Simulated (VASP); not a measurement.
# BaIrO3 (Pm-3m) in VASP: further runs, part 2 of 2

VASP 6.6.1. The steps go on from the part before.

### 3 Electric field gradients, r2SCAN

Contents of POSCAR:

```
BaIrO3
1.0
    4.1009000000      0.0000000000      0.0000000000
    0.0000000000      4.1009000000      0.0000000000
    0.0000000000      0.0000000000      4.1009000000
Ba Ir O
1 1 3
Direct
    0.5000000000      0.5000000000      0.5000000000
    0.0000000000      0.0000000000      0.0000000000
    0.5000000000      0.0000000000      0.0000000000
    0.0000000000      0.5000000000      0.0000000000
    0.0000000000      0.0000000000      0.5000000000
```

Contents of INCAR.step1:

```
PREC = Accurate
ENCUT = 580
ISMEAR = -1
SIGMA = 0.05
LREAL = F
LASPH = T
NELM = 120
NBANDS = 30
GGA = PE
ALGO = Normal
EDIFF = 1E-5
LWAVE = T
LCHARG = F
GGA_COMPAT = F
```

Contents of INCAR.step2:

```
PREC = Accurate
ENCUT = 580
EDIFF = 1E-8
ISMEAR = -1
SIGMA = 0.05
LREAL = F
LASPH = T
NELM = 120
ALGO = Normal
ISIF = 2
LWAVE = F
LCHARG = F
METAGGA = R2SCAN
LMIXTAU = T
LEFG = T
NBANDS = 30
ISTART = 1
GGA_COMPAT = F
```

Contents of KPOINTS:

```
Automatic mesh
0
Gamma
  7 7 7
```

Potentials or basis: VASP PAW PBE potentials, release 64 (Ba_sv, Ir_sv_GW, O).

Run with:

```sh
> cat potpaw_PBE.64/Ba_sv/POTCAR potpaw_PBE.64/Ir_sv_GW/POTCAR potpaw_PBE.64/O/POTCAR > POTCAR
> cp INCAR.step1 INCAR
> mpirun -np 1 vasp_std > vasp.out
> cp INCAR.step2 INCAR
> mpirun -np 1 vasp_std > vasp.out
```

OUTCAR:

```text
PREC = Accurate
   ENCUT = 580
   EDIFF = 1E-8
   ISMEAR = -1
   LREAL = F
   LASPH = T
   NELM = 120
   ISIF = 2
   METAGGA = R2SCAN
   ISTART = 1

 ion  position               nearest neighbor table
   1  0.500  0.500  0.500-   3 2.90   4 2.90   5 2.90   3 2.90   4 2.90   3 2.90   5 2.90   3 2.90
                             4 2.90   5 2.90   4 2.90   5 2.90   2 3.55   2 3.55   2 3.55   2 3.55
   2  0.000  0.000  0.000-   3 2.05   4 2.05   5 2.05   5 2.05   4 2.05   3 2.05   1 3.55   1 3.55
                             1 3.55   1 3.55   1 3.55   1 3.55   1 3.55   1 3.55
   3  0.500  0.000  0.000-   2 2.05   2 2.05   1 2.90   1 2.90   1 2.90   1 2.90
   4  0.000  0.500  0.000-   2 2.05   2 2.05   1 2.90   1 2.90   1 2.90   1 2.90
   5  0.000  0.000  0.500-   2 2.05   2 2.05   1 2.90   1 2.90   1 2.90   1 2.90

  LATTYP: Found a simple cubic cell.
 ALAT       =     4.1009000000

  Lattice vectors:

 A1 = (   4.1009000000,   0.0000000000,   0.0000000000)
 A2 = (   0.0000000000,   4.1009000000,   0.0000000000)
 A3 = (   0.0000000000,   0.0000000000,   4.1009000000)

Analysis of symmetry for initial positions (statically):
=====================================================================
 Subroutine PRICEL returns:
 Original cell was already a primitive cell.

 Routine SETGRP: Setting up the symmetry group for a
 simple cubic supercell.

 Subroutine GETGRP returns: Found 48 space group operations
 (whereof 48 operations were pure point group operations)
 out of a pool of 48 trial point group operations.

The static configuration has the point symmetry O_h .

Analysis of symmetry for dynamics (positions and initial velocities):
=====================================================================
 Subroutine PRICEL returns:
 Original cell was already a primitive cell.

 Routine SETGRP: Setting up the symmetry group for a
 simple cubic supercell.

 Subroutine GETGRP returns: Found 48 space group operations
 (whereof 48 operations were pure point group operations)
 out of a pool of 48 trial point group operations.

The dynamic configuration has the point symmetry O_h .

 Subroutine INISYM returns: Found 48 space group operations
 (whereof 48 operations are pure point group operations),
 and found     1 'primitive' translations

----------------------------------------------------------------------------------------

                                     Primitive cell

  volume of cell :      68.9664

  direct lattice vectors                    reciprocal lattice vectors
     4.100900000  0.000000000  0.000000000     0.243848911  0.000000000  0.000000000
     0.000000000  4.100900000  0.000000000     0.000000000  0.243848911  0.000000000
     0.000000000  0.000000000  4.100900000     0.000000000  0.000000000  0.243848911

  length of vectors
     4.100900000  4.100900000  4.100900000     0.243848911  0.243848911  0.243848911

  position of ions in fractional coordinates (direct lattice)
     0.500000000  0.500000000  0.500000000
     0.000000000  0.000000000  0.000000000
     0.500000000  0.000000000  0.000000000
     0.000000000  0.500000000  0.000000000
     0.000000000  0.000000000  0.500000000

  ion indices of the primitive-cell ions
   primitive index   ion index
                 1           1
                 2           2
[... 92 lines left out ...]
  Fermi-wavevector in a.u.,A,eV,Ry     =   1.419929  2.683276 27.432027  2.016197
  Thomas-Fermi vector in A             =   2.540897
   LORBIT       =      0    0 simple, 1 ext, 2 COOP (PROOUT), +10 PAW based schemes
   METAGGA = R2SCAN    functional components
   LHFCALC =     F    Hartree Fock is set to
   AEXX    =    0.0000 exact exchange contribution
   IVDW    =     0    specifies the selected vdW correction
   LEPSILON=     F    determine dielectric tensor
   LRPA    =     F    only Hartree local field effects (RPA)
 non-spin polarized calculation
  energy-cutoff  :      580.00
  volume of cell :       68.97
 maximum number of plane-waves:      2236
   NGX = 17   NGY = 17   NGZ = 17

 number of electron      45.0000019 magnetization

 Free energy of the ion-electron system (eV)
  ---------------------------------------------------
  ext. energy  EPLUGINS =         0.00000000
  ---------------------------------------------------
  free energy    TOTEN  =      -105.71658221 eV

  energy without entropy =     -105.68794424  energy(sigma->0) =     -105.70226322

 E-fermi :   4.8679     XC(G=0): -12.0140

 val. band max:        4.8213551196   @ k =   0.4286   0.2857   0.1429
 cond. band min:       4.9172355219   @ k =   0.4286   0.2857   0.2857
 fundamental gap:      0.0958804022
 Fermi energy:         4.8679346649

 k-point     1 :       0.0000    0.0000    0.0000
  band No.  band energies     occupation
      1     -90.6614      2.00000
      2     -46.8219      2.00000
      3     -46.8219      2.00000
      4     -46.8218      2.00000
      5     -22.2863      2.00000
      6     -15.0492      2.00000
[... 649 lines left out ...]
     29      13.5391      0.00000
     30      13.5391      0.00000

------------------------ aborting loop because EDIFF is reached ----------------------------------------

  FORCE on cell =-STRESS in cart. coord.  units (eV):
  Direction    XX          YY          ZZ          XY          YZ          ZX
  --------------------------------------------------------------------------------------
  -------------------------------------------------------------------------------------
  Total       -3.5141797     -3.5141797     -3.5141797      0.0000000      0.0000000     -0.0000000
  in kB      -81.6388738    -81.6388738    -81.6388738      0.0000000      0.0000000     -0.0000000
  external PRESSURE =     -81.6388738 kB  Pullay stress =       0.0000000 kB

 VOLUME and BASIS-vectors are now :
 -----------------------------------------------------------------------------
  energy-cutoff  :      580.00
  volume of cell :       68.97
      direct lattice vectors                 reciprocal lattice vectors
     4.100900000  0.000000000  0.000000000     0.243848911  0.000000000  0.000000000
     0.000000000  4.100900000  0.000000000     0.000000000  0.243848911  0.000000000
     0.000000000  0.000000000  4.100900000     0.000000000  0.000000000  0.243848911

 POSITION                                       TOTAL-FORCE (eV/Angst)
 -----------------------------------------------------------------------------------
      2.05045      2.05045      2.05045         0.000000      0.000000      0.000000
      0.00000      0.00000      0.00000         0.000000      0.000000      0.000000
      2.05045      0.00000      0.00000         0.000000      0.000000      0.000000
      0.00000      2.05045      0.00000         0.000000      0.000000      0.000000
      0.00000      0.00000      2.05045         0.000000      0.000000      0.000000
 -----------------------------------------------------------------------------------
    total drift:                                0.000000      0.000000     -0.000000

  FREE ENERGIE OF THE ION-ELECTRON SYSTEM (eV)
  ---------------------------------------------------
  free  energy   TOTEN  =      -105.7165822102 eV

  energy  without entropy=     -105.6879442366  energy(sigma->0) =     -105.70226322

 Electric field gradients (V/A^2)
---------------------------------------------------------------------
 ion       V_xx      V_yy      V_zz      V_xy      V_xz      V_yz
---------------------------------------------------------------------
   1       0.000     0.000    -0.000    -0.000     0.000    -0.000
   2      -0.000    -0.000    -0.000     0.000     0.000     0.000
   3     162.628   -81.314   -81.314     0.000     0.000    -0.000
   4     -81.314   162.628   -81.314    -0.000     0.000     0.000
   5     -81.314   -81.314   162.628     0.000    -0.000     0.000
---------------------------------------------------------------------

 Electric field gradients after diagonalization (V/A^2)
 (convention: |V_zz| > |V_xx| > |V_yy|)
----------------------------------------------------------------------
 ion       V_xx      V_yy      V_zz     asymmetry (V_yy - V_xx)/ V_zz
----------------------------------------------------------------------
   1       0.000     0.000    -0.000       0.392
   2      -0.000    -0.000    -0.000      -0.365
   3     -81.314   -81.314   162.628       0.000
   4     -81.314   -81.314   162.628       0.000
   5     -81.314   -81.314   162.628       0.000
----------------------------------------------------------------------

           NMR quadrupolar parameters

 Cq : quadrupolar parameter    Cq=e*Q*V_zz/h
 eta: asymmetry parameters     (V_yy - V_xx)/ V_zz
 Q  : nuclear electric quadrupole moment in mb (millibarn)
----------------------------------------------------------------------
 ion       Cq(MHz)       eta       Q (mb)
----------------------------------------------------------------------
   1      -0.000       0.392       1.000
   2      -0.000      -0.365       1.000
   3       0.393       0.000       1.000
   4       0.393       0.000       1.000
   5       0.393       0.000       1.000
----------------------------------------------------------------------
```

Wall time 3.7 min (1 thread of AMD EPYC 7R43 (Zen 3), shared host); peak memory 0.19 GiB.

What came out:

```
Free energy                             : -105.7166 eV
Pressure                                : -8.2 GPa
Band gap on the k mesh                  : zero (an odd number of electrons rules out a gap without spin polarisation)
Largest electric field gradient by atom : Ba +0.0; Ir -0.0; O +162.6 V/Å²
```

Levels at points of the mesh, in eV from the Fermi level:
| k point | band 20 | band 21 | band 22 | band 23 | band 24 | band 25 | band 26 | band 27 |
| --- | --- | --- | --- | --- | --- | --- | --- | --- |
| (0.00, 0.00, 0.00) | -2.79 | -2.17 | -2.17 | -2.17 | -0.19 | -0.19 | 4.00 | 4.00 |

Electric field gradients, principal values (V/Å²):
```csv
atom,least,middle,greatest (by size)
1 Ba,0.000,0.000,0.000
2 Ir,0.000,0.000,0.000
3 O,-81.314,-81.314,162.628
4 O,-81.314,-81.314,162.628
5 O,-81.314,-81.314,162.628
```

Caveat: the cell stands under tension; without QUAD_EFG the Cq values of the log hold for a quadrupole moment of 1 mb, not for the nuclei; the PAW data sets were made with another functional, which shifts forces and pressure a little; spin-orbit coupling is left out, which moves the levels of the heavy elements; an odd number of electrons without spin polarisation forces a metal; a magnetic or distorted state may lie lower.

The gap in the log of VASP goes by the Fermi energy; the results here count the filled bands.